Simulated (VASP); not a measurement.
# Ba2IBrF2 (P4mm) in VASP: single point with r2SCAN

Aim: the single point of Ba2IBrF2 with r2SCAN.

Program: VASP 6.6.1. These are calculated values, not measurements. Logs are shortened: lines on timing, memory, paths and dates and some standing lists are left out, and cuts for length are marked.

## (1) The cell of the first run

Symmetry: P4mm, No. 99, tetragonal system. The conventional cell has a = 4.571 Å, b = 4.571 Å, c = 7.983 Å, α = 90.00°, β = 90.00°, γ = 90.00°. Ba (site symmetry 4mm) has 4 F at 2.65 Å and 4 I at 3.59 Å within 3.6 Å. Ba (site symmetry 4mm) has 4 F at 2.71 Å and 4 Br at 3.42 Å and 1 I at 3.64 Å within 3.7 Å. Within 4.7 Å of I (site symmetry 4mm) lie 6 Ba at 3.59 to 4.34 Å and 4 F at 3.69 Å and 4 Br at 4.10 Å and 4 I at 4.57 Å. Br (site symmetry 4mm) has 6 Ba at 3.42 to 4.07 Å and 4 F at 3.44 Å and 4 I at 4.10 Å and 4 Br at 4.57 Å within 4.6 Å. F (site symmetry 2mm) has 4 Ba at 2.65 to 2.71 Å and 4 F at 3.23 Å and 2 Br at 3.44 Å within 3.5 Å.

## (2) Single point, r2SCAN

POSCAR reads:

```
Ba2IBrF2
1.0
    4.5708083944      0.0000000000      0.0000000000
    0.0000000000      4.5708083944      0.0000000000
    0.0000000000      0.0000000000      7.9828759632
Ba I Br F
2 1 1 2
Direct
    0.5000000000      0.5000000000      0.8365121601
    0.0000000000      0.0000000000      0.1858813201
    0.0000000000      0.0000000000      0.6421112640
    0.5000000000      0.5000000000      0.3267457692
    0.5000000000      0.0000000000      0.0043747432
    0.0000000000      0.5000000000      0.0043747432
```

INCAR.step1 reads:

```
SYSTEM = Ba2IBrF2
ALGO = Normal
EDIFF = 1E-4
ENCUT = 520
GGA = PE
ISMEAR = 0
LASPH = .TRUE.
LCHARG = .FALSE.
LREAL = .FALSE.
LWAVE = .TRUE.
NBANDS = 33
NELM = 80
PREC = Accurate
SIGMA = 0.05
```

INCAR.step2 reads:

```
SYSTEM = Ba2IBrF2
ALGO = Normal
EDIFF = 1E-7
ENCUT = 520
ISIF = 2
ISMEAR = 0
ISTART = 1
LASPH = .TRUE.
LCHARG = .TRUE.
LELF = .TRUE.
LMIXTAU = .TRUE.
LREAL = .FALSE.
LVHAR = .TRUE.
LWAVE = .FALSE.
METAGGA = R2SCAN
NBANDS = 33
NELM = 80
PREC = Accurate
SIGMA = 0.05
```

KPOINTS reads:

```
k-points
0
G
  6 6 4
  0 0 0
```

Potentials or basis: VASP PAW PBE potentials, release 64 (Ba_sv, I, Br, F).

Launch:

```console
$ cat potpaw_PBE.64/Ba_sv/POTCAR potpaw_PBE.64/I/POTCAR potpaw_PBE.64/Br/POTCAR potpaw_PBE.64/F/POTCAR > POTCAR
$ cp INCAR.step1 INCAR
$ mpirun -np 1 vasp_std > vasp.out
$ cp INCAR.step2 INCAR
$ mpirun -np 1 vasp_std > vasp.out
```

OUTCAR:

```text
SYSTEM = Ba2IBrF2
   EDIFF = 1E-7
   ENCUT = 520
   ISIF = 2
   ISMEAR = 0
   ISTART = 1
   LASPH = .TRUE.
   LREAL = .FALSE.
   METAGGA = R2SCAN
   NELM = 80
   PREC = Accurate

 ion  position               nearest neighbor table
   1  0.500  0.500  0.837-   5 2.65   6 2.65   5 2.65   6 2.65   3 3.59   3 3.59   3 3.59   3 3.59
                             2 4.27   2 4.27   2 4.27   2 4.27
   2  0.000  0.000  0.186-   5 2.71   6 2.71   6 2.71   5 2.71   4 3.42   4 3.42   4 3.42   4 3.42
                             3 3.64   1 4.27   1 4.27   1 4.27   1 4.27
   3  0.000  0.000  0.642-   1 3.59   1 3.59   1 3.59   1 3.59   2 3.64
   4  0.500  0.500  0.327-   2 3.42   2 3.42   2 3.42   2 3.42
   5  0.500  0.000  0.004-   1 2.65   1 2.65   2 2.71   2 2.71
   6  0.000  0.500  0.004-   1 2.65   1 2.65   2 2.71   2 2.71

  LATTYP: Found a simple tetragonal cell.
 ALAT       =     4.5708083944
 C/A-ratio  =     1.7464910524

  Lattice vectors:

 A1 = (   4.5708083944,   0.0000000000,   0.0000000000)
 A2 = (   0.0000000000,   4.5708083944,   0.0000000000)
 A3 = (   0.0000000000,   0.0000000000,   7.9828759632)

Analysis of symmetry for initial positions (statically):
=====================================================================
 Subroutine PRICEL returns:
 Original cell was already a primitive cell.

 Routine SETGRP: Setting up the symmetry group for a
 simple tetragonal supercell.

 Subroutine GETGRP returns: Found  8 space group operations
 (whereof  8 operations were pure point group operations)
 out of a pool of 16 trial point group operations.

The static configuration has the point symmetry C_4v.

Analysis of symmetry for dynamics (positions and initial velocities):
=====================================================================
 Subroutine PRICEL returns:
 Original cell was already a primitive cell.

 Routine SETGRP: Setting up the symmetry group for a
 simple tetragonal supercell.

 Subroutine GETGRP returns: Found  8 space group operations
 (whereof  8 operations were pure point group operations)
 out of a pool of 16 trial point group operations.

The dynamic configuration has the point symmetry C_4v.

 Subroutine INISYM returns: Found  8 space group operations
 (whereof  8 operations are pure point group operations),
 and found     1 'primitive' translations

----------------------------------------------------------------------------------------

                                     Primitive cell

  volume of cell :     166.7806

  direct lattice vectors                    reciprocal lattice vectors
     4.570808394  0.000000000  0.000000000     0.218779680  0.000000000  0.000000000
     0.000000000  4.570808394  0.000000000     0.000000000  0.218779680  0.000000000
     0.000000000  0.000000000  7.982875963     0.000000000  0.000000000  0.125268137

  length of vectors
     4.570808394  4.570808394  7.982875963     0.218779680  0.218779680  0.125268137

  position of ions in fractional coordinates (direct lattice)
     0.500000000  0.500000000  0.836512160
     0.000000000  0.000000000  0.185881320
     0.000000000  0.000000000  0.642111264
     0.500000000  0.500000000  0.326745769
     0.500000000  0.000000000  0.004374743
     0.000000000  0.500000000  0.004374743

  ion indices of the primitive-cell ions
   primitive index   ion index
                 1           1
                 2           2
                 3           3
                 4           4
                 5           5
                 6           6

----------------------------------------------------------------------------------------

 KPOINTS: k-points

Automatic generation of k-mesh.
 Grid dimensions read from file:
 generate k-points for:    6    6    4

 Generating k-lattice:

  Cartesian coordinates                     Fractional coordinates (reciprocal lattice)
     0.036463280  0.000000000  0.000000000     0.166666667  0.000000000  0.000000000
     0.000000000  0.036463280  0.000000000     0.000000000  0.166666667  0.000000000
     0.000000000  0.000000000  0.031317034     0.000000000  0.000000000  0.250000000

  Length of vectors
     0.036463280  0.036463280  0.031317034

  Shift w.r.t. Gamma in fractional coordinates (k-lattice)
     0.000000000  0.000000000  0.000000000

 Subroutine IBZKPT returns following result:
 ===========================================

 Found     30 irreducible k-points:

 Following reciprocal coordinates:
            Coordinates               Weight
  0.000000  0.000000  0.000000      1.000000
  0.166667  0.000000  0.000000      4.000000
  0.333333  0.000000  0.000000      4.000000
  0.500000  0.000000  0.000000      2.000000
  0.166667  0.166667  0.000000      4.000000
  0.333333  0.166667  0.000000      8.000000
[... 16 lines left out ...]
  0.333333  0.000000  0.500000      4.000000
  0.500000  0.000000  0.500000      2.000000
 [... further k-points ...]
   k-points           NKPTS =     30   k-points in BZ     NKDIM =     30   number of bands    NBANDS=     33
   number of dos      NEDOS =    301   number of ions     NIONS =      6
   total plane-waves  NPLWV =  77760
   dimension x,y,z NGX =    36 NGY =   36 NGZ =   60
   dimension x,y,z NGXF=    72 NGYF=   72 NGZF=  120
   ions per type =               2   1   1   2
   NGX,Y,Z   is equivalent  to a cutoff of  13.09, 13.09, 12.50 a.u.
   NGXF,Y,Z  is equivalent  to a cutoff of  26.19, 26.19, 24.99 a.u.
 SYSTEM =  Ba2IBrF2
   PREC   = accura    normal or accurate (medium, high low for compatibility)
   ISTART =      1    job   : 0-new  1-cont  2-samecut
   ICHARG =      0    charge: 1-file 2-atom 10-const
   ISPIN  =      1    spin polarized calculation?
   LNONCOLLINEAR =      F non collinear calculations
   LSORBIT =      F    spin-orbit coupling
   LASPH  =      T    aspherical Exc in radial PAW
   ENCUT  =  520.0 eV  38.22 Ry    6.18 a.u.   8.50  8.50 14.84*2*pi/ulx,y,z
   NELM   =     80;   NELMIN=  2; NELMDL=  0     # of ELM steps
   EDIFF  = 0.1E-06   stopping-criterion for ELM
   LREAL  =      F    real-space projection
   EDIFFG = 0.1E-05   stopping-criterion for IOM
   NSW    =      0    number of steps for IOM
   IBRION =     -1    ionic relax: 0-MD 1-quasi-New 2-CG
   NFREE  =      0    steps in history (QN), initial steepest desc. (CG)
   ISIF   =      2    stress and relaxation
   ISYM   =      2    0-nonsym 1-usesym 2-fastsym
   POTIM  = 0.5000    time-step for ionic-motion
   TEBEG  =    0.0;   TEEND  =   0.0 temperature during run
   PSTRESS=    0.0 pullay stress
   NELECT =      48.0000    total number of electrons
   NUPDOWN=      -1.0000    fix difference up-down
   EMIN   =  10.00;   EMAX   =-10.00  energy-range for DOS
   EFERMI =   0.00;   METHOD = LEGACY
   ISMEAR =     0;   SIGMA  =   0.05  broadening in eV -4-tet -1-fermi 0-gaus
   EFERMI_NEDOS =   21; number of points for ismear=-14 and -15
   IALGO  =     38    algorithm
   IMIX   =      4    mixing-type and parameters
     AMIX     =   0.40;   BMIX     =  1.00
     AMIX_MAG =   1.60;   BMIX_MAG =  1.00
  volume/ion in A,a.u.               =      27.80       187.58
  Fermi-wavevector in a.u.,A,eV,Ry     =   1.080870  2.042548 15.895412  1.168280
  Thomas-Fermi vector in A             =   2.216872
   LORBIT       =      0    0 simple, 1 ext, 2 COOP (PROOUT), +10 PAW based schemes
   METAGGA = R2SCAN    functional components
   LHFCALC =     F    Hartree Fock is set to
   AEXX    =    0.0000 exact exchange contribution
   IVDW    =     0    specifies the selected vdW correction
   LEPSILON=     F    determine dielectric tensor
   LRPA    =     F    only Hartree local field effects (RPA)
 non-spin polarized calculation
 Gauss-broadening in eV      SIGMA  =   0.05
  energy-cutoff  :      520.00
  volume of cell :      166.78
 maximum number of plane-waves:      4524
 NGX is ok and might be reduce to    36
   NGX = 17   NGY = 17   NGZ = 29

 number of electron      48.0000037 magnetization

 Free energy of the ion-electron system (eV)
  ---------------------------------------------------
  ext. energy  EPLUGINS =         0.00000000
  ---------------------------------------------------
  free energy    TOTEN  =      -116.56891098 eV

  energy without entropy =     -116.56891098  energy(sigma->0) =     -116.56891098

 E-fermi :   0.8358     XC(G=0):  -9.1564

 val. band max:        0.6084598638   @ k =   0.0000   0.0000   0.0000
 cond. band min:       5.5301064713   @ k =   0.0000   0.0000   0.0000
 fundamental gap:      4.9216466075
 Fermi energy:         0.8357588697

 k-point     1 :       0.0000    0.0000    0.0000
  band No.  band energies     occupation
      1     -25.8388      2.00000
      2     -25.6525      2.00000
      3     -22.1816      2.00000
      4     -22.1368      2.00000
      5     -12.6841      2.00000
      6     -10.8151      2.00000
[... 25 lines left out ...]
     32       8.7902      0.00000
     33       8.7968      0.00000

 k-point     2 :       0.1667    0.0000    0.0000
  band No.  band energies     occupation
      1     -25.8162      2.00000
      2     -25.6533      2.00000
      3     -22.1977      2.00000
      4     -22.1571      2.00000
      5     -12.7070      2.00000
      6     -10.9418      2.00000
[... 25 lines left out ...]
     32       7.8306      0.00000
     33       8.7151      0.00000

 k-point     3 :       0.3333    0.0000    0.0000
  band No.  band energies     occupation
      1     -25.7618      2.00000
      2     -25.6636      2.00000
      3     -22.2293      2.00000
      4     -22.1981      2.00000
      5     -12.7475      2.00000
      6     -11.0054      2.00000
[... 25 lines left out ...]
     32       8.1388      0.00000
     33       8.3005      0.00000

 k-point     4 :       0.5000    0.0000    0.0000
  band No.  band energies     occupation
      1     -25.7161      2.00000
      2     -25.6870      2.00000
      3     -22.2446      2.00000
      4     -22.2192      2.00000
      5     -12.7654      2.00000
      6     -10.9937      2.00000
[... 673 lines left out ...]
     32       8.2768      0.00000
     33       8.5503      0.00000

 k-point    23 :       0.3333    0.0000    0.5000
  band No.  band energies     occupation
      1     -25.7614      2.00000
      2     -25.6640      2.00000
      3     -22.2294      2.00000
      4     -22.1980      2.00000
      5     -12.7557      2.00000
      6     -11.0259      2.00000
[... 25 lines left out ...]
     32       8.3528      0.00000
     33       8.5952      0.00000

 k-point    24 :       0.5000    0.0000    0.5000
  band No.  band energies     occupation
      1     -25.7161      2.00000
      2     -25.6869      2.00000
      3     -22.2446      2.00000
      4     -22.2192      2.00000
      5     -12.7718      2.00000
      6     -11.0454      2.00000
[... 25 lines left out ...]
     32       8.3072      0.00000
     33       8.3881      0.00000

 [... further k-points ...]
[... 5 lines left out ...]
  --------------------------------------------------------------------------------------
  -------------------------------------------------------------------------------------
  Total        0.6677872      0.6677872      0.4557526      0.0000000      0.0000000     -0.0000000
  in kB        6.4150970      6.4150970      4.3781874      0.0000000      0.0000000     -0.0000000
  external PRESSURE =       5.7361272 kB  Pullay stress =       0.0000000 kB

 VOLUME and BASIS-vectors are now :
 -----------------------------------------------------------------------------
  energy-cutoff  :      520.00
  volume of cell :      166.78
      direct lattice vectors                 reciprocal lattice vectors
     4.570808394  0.000000000  0.000000000     0.218779680  0.000000000  0.000000000
     0.000000000  4.570808394  0.000000000     0.000000000  0.218779680  0.000000000
     0.000000000  0.000000000  7.982875963     0.000000000  0.000000000  0.125268137

 POSITION                                       TOTAL-FORCE (eV/Angst)
 -----------------------------------------------------------------------------------
      2.28540      2.28540      6.67777         0.000000     -0.000000     -0.124060
      0.00000      0.00000      1.48387        -0.000000      0.000000      0.090467
      0.00000      0.00000      5.12589         0.000000      0.000000     -0.019824
      2.28540      2.28540      2.60837         0.000000     -0.000000      0.021964
      2.28540      0.00000      0.03492         0.000000      0.000000      0.015726
      0.00000      2.28540      0.03492        -0.000000      0.000000      0.015726
 -----------------------------------------------------------------------------------
    total drift:                                0.000000      0.000000     -0.000071

  FREE ENERGIE OF THE ION-ELECTRON SYSTEM (eV)
  ---------------------------------------------------
  free  energy   TOTEN  =      -116.5689109760 eV

  energy  without entropy=     -116.5689109760  energy(sigma->0) =     -116.56891098
```

Wall time 15 min (1 thread of Intel Xeon 8259CL, shared host); peak memory 0.42 GiB.

What came out:

```
Free energy            : -116.5689 eV
Pressure               : 0.6 GPa
Largest force          : 0.124 eV/Å
Band gap on the k mesh : 4.92 eV
```

Forces in eV/Å, atoms in the order of the input:
```
Ba   0.000  0.000 -0.124
Ba   0.000  0.000  0.090
I    0.000  0.000 -0.020
Br   0.000  0.000  0.022
F    0.000  0.000  0.016
F    0.000  0.000  0.016
```

Caveat: the PAW data sets were made with another functional, which shifts forces and pressure a little; spin-orbit coupling is left out, which moves the levels of the heavy elements.
